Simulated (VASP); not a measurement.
# Co on the Nd site in a supercell of NdCo2, part 3 of 5

Wanted: what Co on the Nd site costs in NdCo2 and how the lattice relaxes round it. The start is a cell from a database of measured crystal structures.

VASP 6.6.1, plane waves and PAW; the level of theory is named at each step.

Still holding for the runs below: The data set Nd_3 holds the 4f electrons frozen in the core, so no f bands or f moments appear. The magnetic state follows from one typed start and may not be the lowest. The k-mesh is coarse for a metal.

So far. Step 2 (The host at zero pressure): The run ended after 3 ionic steps, 0.164 eV below its first step, once forces and stress met EDIFFG = -0.02. Step 3 (Relax the host again, on a new basis): The start already met the threshold, so nothing moved.

### Step 4. The supercell without the defect

Level of this step: PBEsol, spin-polarised from a ferromagnetic start, 4f electrons in the core; plane waves and PAW (Nd_3, Co) (VASP).

System of this step: NdCo2. The structure is cubic, space group Fd-3m (No. 227). Conventional cell: a = 7.136 Å, b = 7.136 Å, c = 7.136 Å, α = 90.00°, β = 90.00°, γ = 90.00°. Nd has 12 Co at 2.96 Å and 4 Nd at 3.09 Å nearest. Nearest to Co lie 6 Co at 2.52 Å and 6 Nd at 2.96 Å. Farther neighbours are not listed.

The same cell, mesh and cutoff without the defect give the energy to subtract and, in a gapped host, the band edges to count from, so that most errors cancel.

INCAR reads:

```
SYSTEM = NdCo2
PREC = Normal
ENCUT = 300
EDIFF = 1E-05
NELM = 120
ISMEAR = 1
SIGMA = 0.2
LREAL = Auto
ALGO = Fast
GGA = PS
NBANDS = 155
ISPIN = 2
MAGMOM = 0 0 0 0 0 0 0 0 2 2 2 2 2 2 2 2 2 2 2 2 2 2 2 2
LMAXMIX = 6
LORBIT = 11
LWAVE = .FALSE.
LCHARG = .FALSE.
KPAR = 2
NCORE = 2
```

POSCAR reads:

```
NdCo2
1.0
    7.1364759218      0.0000000000      0.0000000000
    0.0000000000      7.1364759218      0.0000000000
    0.0000000000      0.0000000000      7.1364759218
Nd Co
8 16
Direct
    0.7500000000      0.7500000000      0.7500000000
    0.2500000000      0.2500000000      0.7500000000
    0.2500000000      0.7500000000      0.2500000000
    0.7500000000      0.2500000000      0.2500000000
    0.5000000000      0.5000000000      0.5000000000
    0.0000000000      0.0000000000      0.5000000000
    0.0000000000      0.5000000000      0.0000000000
    0.5000000000      0.0000000000      0.0000000000
    0.3750000000      0.1250000000      0.3750000000
    0.8750000000      0.6250000000      0.3750000000
    0.8750000000      0.1250000000      0.8750000000
    0.3750000000      0.6250000000      0.8750000000
    0.3750000000      0.3750000000      0.1250000000
    0.8750000000      0.8750000000      0.1250000000
    0.8750000000      0.3750000000      0.6250000000
    0.3750000000      0.8750000000      0.6250000000
    0.1250000000      0.3750000000      0.3750000000
    0.6250000000      0.8750000000      0.3750000000
    0.6250000000      0.3750000000      0.8750000000
    0.1250000000      0.8750000000      0.8750000000
    0.1250000000      0.1250000000      0.1250000000
    0.6250000000      0.6250000000      0.1250000000
    0.6250000000      0.1250000000      0.6250000000
    0.1250000000      0.6250000000      0.6250000000
```

KPOINTS reads:

```
Automatic mesh
0
Monkhorst-Pack
3 3 3
0 0 0
```

The projector-augmented-wave data sets are Nd_3 and Co (PBE family, release 64).

Started as:

```
mpirun -np 4 vasp_std
```

The program printed:

```text
[banner, memory and clock lines left out]
running    4 mpi-ranks, on    1 nodes
 distrk:  each k-point on    2 cores,    2 groups
 distr:  one band on    2 cores,    1 groups

 POSCAR found type information on POSCAR NdCo
 POSCAR found :  2 types and      24 ions
 [... a notice as in an earlier step ...]

 LDA part: xc-table for (Slater+PW92), standard interpolation
 POSCAR, INCAR and KPOINTS ok, starting setup
 FFT: planning ... GRIDC
 FFT: planning ... GRID_SOFT
 FFT: planning ... GRID
 WAVECAR not read
 entering main loop
       N       E                     dE             d eps       ncg     rms          rms(c)
DAV:   1     0.185314745931E+04    0.18531E+04   -0.68030E+04  2480   0.115E+03
DAV:   2     0.226586908532E+02   -0.18305E+04   -0.17441E+04  2480   0.367E+02
DAV:   3    -0.184751704622E+03   -0.20741E+03   -0.17941E+03  2735   0.131E+02
DAV:   4    -0.213226291689E+03   -0.28475E+02   -0.27503E+02  4133   0.387E+01
DAV:   5    -0.214433629322E+03   -0.12073E+01   -0.12044E+01  3968   0.779E+00    0.722E+01
RMM:   6    -0.395728703814E+03   -0.18130E+03   -0.12926E+03  3000   0.138E+02    0.159E+02
RMM:   7    -0.187426002517E+03    0.20830E+03   -0.41273E+02  2528   0.796E+01    0.360E+01
RMM:   8    -0.165939748279E+03    0.21486E+02   -0.57565E+01  2581   0.263E+01    0.127E+01
RMM:   9    -0.165849859325E+03    0.89889E-01   -0.19333E+01  2979   0.979E+00    0.616E+00
RMM:  10    -0.166226443166E+03   -0.37658E+00   -0.40740E+00  3773   0.405E+00    0.393E+00
RMM:  11    -0.166149822823E+03    0.76620E-01   -0.48397E-01  3430   0.172E+00    0.303E+00
RMM:  12    -0.166172531353E+03   -0.22709E-01   -0.16112E-01  3562   0.975E-01    0.225E+00
RMM:  13    -0.166176755604E+03   -0.42243E-02   -0.65930E-02  4024   0.582E-01    0.911E-01
RMM:  14    -0.166174775494E+03    0.19801E-02   -0.30532E-02  4216   0.296E-01    0.411E-01
WARNING in EDDRMM: call to ZHEGV failed, returncode =   8  4     86
RMM:  15    -0.166175176275E+03   -0.40078E-03   -0.97550E-03  4447   0.170E-01    0.186E-01
RMM:  16    -0.166175401734E+03   -0.22546E-03   -0.27197E-03  4466   0.105E-01    0.459E-02
RMM:  17    -0.166175498966E+03   -0.97233E-04   -0.96669E-04  4392   0.534E-02    0.289E-02
RMM:  18    -0.166175542168E+03   -0.43201E-04   -0.45421E-04  3764   0.327E-02    0.212E-02
RMM:  19    -0.166175562470E+03   -0.20303E-04   -0.19731E-04  3045   0.235E-02    0.160E-02
RMM:  20    -0.166175574694E+03   -0.12224E-04   -0.11543E-04  2629   0.186E-02    0.649E-03
RMM:  21    -0.166175581675E+03   -0.69804E-05   -0.65048E-05  2303   0.156E-02
   1 F= -.16617558E+03 E0= -.16618957E+03  d E =0.419681E-01  mag=    10.5749
```

The job ended after 92 s (4 MPI ranks of Intel Xeon Platinum 8488C (Sapphire Rapids), shared host; peak memory 0.84 GiB).

OUTCAR, selected parts (step 4):

```text
  LATTYP: Found a simple cubic cell.
 ALAT       =     7.1364759218

 Found      4 irreducible k-points:

   k-points           NKPTS =      4   k-points in BZ     NKDIM =      4   number of bands    NBANDS=    155

   dimension x,y,z NGX =    30 NGY =   30 NGZ =   30
   dimension x,y,z NGXF=    60 NGYF=   60 NGZF=   60

   ENCUT  =  300.0 eV  22.05 Ry    4.70 a.u.  10.08 10.08 10.08*2*pi/ulx,y,z

   NELECT =     232.0000    total number of electrons

 E-fermi :   7.5203

 spin component 1
 k-point     1 :       0.0000    0.0000    0.0000
  band No.  band energies     occupation
    ...
    114       6.7499      1.00000
    115       6.7499      1.00000
    116       6.7499      1.00000
    117       6.7499      1.00000
    118       6.7499      1.00000
    119       7.6736      0.01900
    120       7.6736      0.01900
    121       7.6736      0.01900
    122       8.1319     -0.00007
    123       8.1319     -0.00007
    ...

 k-point     2 :       0.3333    0.0000    0.0000
  band No.  band energies     occupation
    ...
    118       6.9929      1.00061
    119       7.2470      1.03292
    120       7.2470      1.03292
    121       7.3199      1.02533
    122       7.4655      0.72270
    123       7.7214     -0.02567
    124       7.9193     -0.00812
    125       8.1452     -0.00005
    126       8.1452     -0.00005
    127       8.1452     -0.00005
    ...

 k-point     3 :       0.3333    0.3333    0.0000
  band No.  band energies     occupation
    ...
    119       7.1724      1.01687
    120       7.1836      1.01928
    121       7.3271      1.02126
    122       7.4284      0.84701
    123       7.4284      0.84701
    124       7.6121      0.15330
    125       8.1311     -0.00007
    126       8.1568     -0.00003
    127       8.6071     -0.00000
    128       8.6593     -0.00000
    ...

 k-point     4 :       0.3333    0.3333    0.3333
  band No.  band energies     occupation
    ...
    116       6.7782      1.00000
    117       7.3658      0.98269
    118       7.3658      0.98269
    119       7.3658      0.98269
    120       7.6732      0.01965
    121       7.7842     -0.03425
    122       7.7842     -0.03425
    123       7.7842     -0.03425
    124       7.9730     -0.00312
    125       8.2302     -0.00000
    ...

  Total        1.4031398      1.4031398      1.4031398      0.0000000     -0.0000000      0.0000000
  in kB        6.1852905      6.1852905      6.1852905      0.0000000     -0.0000000      0.0000000
  external PRESSURE =       6.1852905 kB  Pullay stress =       0.0000000 kB

  energy-cutoff  :      300.00
  volume of cell :      363.46
      direct lattice vectors                 reciprocal lattice vectors
     7.136475922  0.000000000  0.000000000     0.140125184  0.000000000  0.000000000
     0.000000000  7.136475922  0.000000000     0.000000000  0.140125184  0.000000000
     0.000000000  0.000000000  7.136475922     0.000000000  0.000000000  0.140125184

 POSITION                                       TOTAL-FORCE (eV/Angst)
 -----------------------------------------------------------------------------------
      5.35236      5.35236      5.35236         0.000000     -0.000000      0.000000
      1.78412      1.78412      5.35236         0.000000     -0.000000     -0.000000
      1.78412      5.35236      1.78412         0.000000     -0.000000      0.000000
      5.35236      1.78412      1.78412         0.000000     -0.000000      0.000000
      3.56824      3.56824      3.56824        -0.000000     -0.000000      0.000000
      0.00000      0.00000      3.56824         0.000000     -0.000000      0.000000
      0.00000      3.56824      0.00000         0.000000     -0.000000      0.000000
      3.56824      0.00000      0.00000         0.000000     -0.000000      0.000000
      2.67618      0.89206      2.67618         0.000000     -0.000000      0.000000
      6.24442      4.46030      2.67618        -0.000000      0.000000      0.000000
      6.24442      0.89206      6.24442        -0.000000     -0.000000      0.000000
      2.67618      4.46030      6.24442        -0.000000     -0.000000      0.000000
      2.67618      2.67618      0.89206         0.000000      0.000000     -0.000000
      6.24442      6.24442      0.89206         0.000000      0.000000      0.000000
      6.24442      2.67618      4.46030         0.000000     -0.000000     -0.000000
      2.67618      6.24442      4.46030         0.000000      0.000000     -0.000000
      0.89206      2.67618      2.67618         0.000000      0.000000     -0.000000
      4.46030      6.24442      2.67618        -0.000000      0.000000      0.000000
      4.46030      2.67618      6.24442         0.000000      0.000000     -0.000000
      0.89206      6.24442      6.24442         0.000000      0.000000      0.000000
      0.89206      0.89206      0.89206        -0.000000      0.000000     -0.000000
      4.46030      4.46030      0.89206        -0.000000      0.000000      0.000000
      4.46030      0.89206      4.46030        -0.000000     -0.000000      0.000000
      0.89206      4.46030      4.46030        -0.000000      0.000000      0.000000
 -----------------------------------------------------------------------------------
    total drift:                                0.000000      0.000000      0.000000

  FREE ENERGIE OF THE ION-ELECTRON SYSTEM (eV)
  ---------------------------------------------------
  free  energy   TOTEN  =      -166.1755816749 eV

  energy  without entropy=     -166.2175497276  energy(sigma->0) =     -166.18957103

 total charge
# of ion       s       p       d       tot
------------------------------------------
    1        2.161   5.820   1.235   9.217
    2        2.161   5.820   1.235   9.217
    3        2.161   5.820   1.235   9.217
    4        2.161   5.820   1.235   9.217
    5        2.161   5.820   1.235   9.217
    6        2.161   5.820   1.235   9.217
    7        2.161   5.820   1.235   9.217
    8        2.161   5.820   1.235   9.217
    9        0.510   0.421   7.307   8.238
   10        0.510   0.421   7.307   8.238
   11        0.510   0.421   7.307   8.238
   12        0.510   0.421   7.307   8.238
   13        0.510   0.421   7.307   8.238
   14        0.510   0.421   7.307   8.238
   15        0.510   0.421   7.307   8.238
   16        0.510   0.421   7.307   8.238
   17        0.510   0.421   7.307   8.238
   18        0.510   0.421   7.307   8.238
   19        0.510   0.421   7.307   8.238
   20        0.510   0.421   7.307   8.238
   21        0.510   0.421   7.307   8.238
   22        0.510   0.421   7.307   8.238
   23        0.510   0.421   7.307   8.238
   24        0.510   0.421   7.307   8.238
--------------------------------------------------
tot         25.450  53.291 126.803 205.544

 magnetization (x)
# of ion       s       p       d       tot
------------------------------------------
    1       -0.009  -0.014  -0.122  -0.145
    2       -0.009  -0.014  -0.122  -0.145
    3       -0.009  -0.014  -0.122  -0.145
    4       -0.009  -0.014  -0.122  -0.145
    5       -0.009  -0.014  -0.122  -0.145
    6       -0.009  -0.014  -0.122  -0.145
    7       -0.009  -0.014  -0.122  -0.145
    8       -0.009  -0.014  -0.122  -0.145
    9       -0.005  -0.019   0.813   0.788
   10       -0.005  -0.019   0.813   0.788
   11       -0.005  -0.019   0.813   0.788
   12       -0.005  -0.019   0.813   0.788
   13       -0.005  -0.019   0.813   0.788
   14       -0.005  -0.019   0.813   0.788
   15       -0.005  -0.019   0.813   0.788
   16       -0.005  -0.019   0.813   0.788
   17       -0.005  -0.019   0.813   0.788
   18       -0.005  -0.019   0.813   0.788
   19       -0.005  -0.019   0.813   0.788
   20       -0.005  -0.019   0.813   0.788
   21       -0.005  -0.019   0.813   0.788
   22       -0.005  -0.019   0.813   0.788
   23       -0.005  -0.019   0.813   0.788
   24       -0.005  -0.019   0.813   0.788
--------------------------------------------------
tot         -0.156  -0.422  12.025  11.447

[... 2 parts as in an earlier step ...]

[... 7 further parts left out ...]
```

This step gave:

* electronic cycles: 21
* electrons: 232
* free energy (TOTEN): -166.1756 eV
* energy at zero smearing: -166.1896 eV
* Fermi energy: 7.520 eV
* moment of the cell, from the last line of the log: 10.57 μB

Spin moment in the PAW sphere by atom:

```csv
atom,spin moment in the PAW sphere (μB)
Nd1,-0.145
Nd2,-0.145
Nd3,-0.145
Nd4,-0.145
Nd5,-0.145
Nd6,-0.145
Nd7,-0.145
Nd8,-0.145
Co9,0.788
Co10,0.788
Co11,0.788
Co12,0.788
Co13,0.788
Co14,0.788
Co15,0.788
Co16,0.788
Co17,0.788
Co18,0.788
Co19,0.788
Co20,0.788
Co21,0.788
Co22,0.788
Co23,0.788
Co24,0.788
```

The host is treated as a metal, as its relaxation found a gap under 0.3 eV or none, and only the neutral defect is run.

(Part 3 of 5 ends here.)

[Lines on the potential files, build, host, timing and source positions are cut from VASP's logs without a mark.]

[Logs are printed without paths, hosts, clocks, repeated set-up lines and the standing remarks that a program may print on its own settings, such as how far it seeks lower states.]

[Hosts, paths, dates, database ids (printed as entryN), source tags and the programs' standing remarks are cut or masked in the printed files.]

[In band tables of VASP the shares of atoms and orbitals are scaled to a sum of 1 inside the atoms' spheres.]

[Runs that stopped without an error message from VASP are left out.]
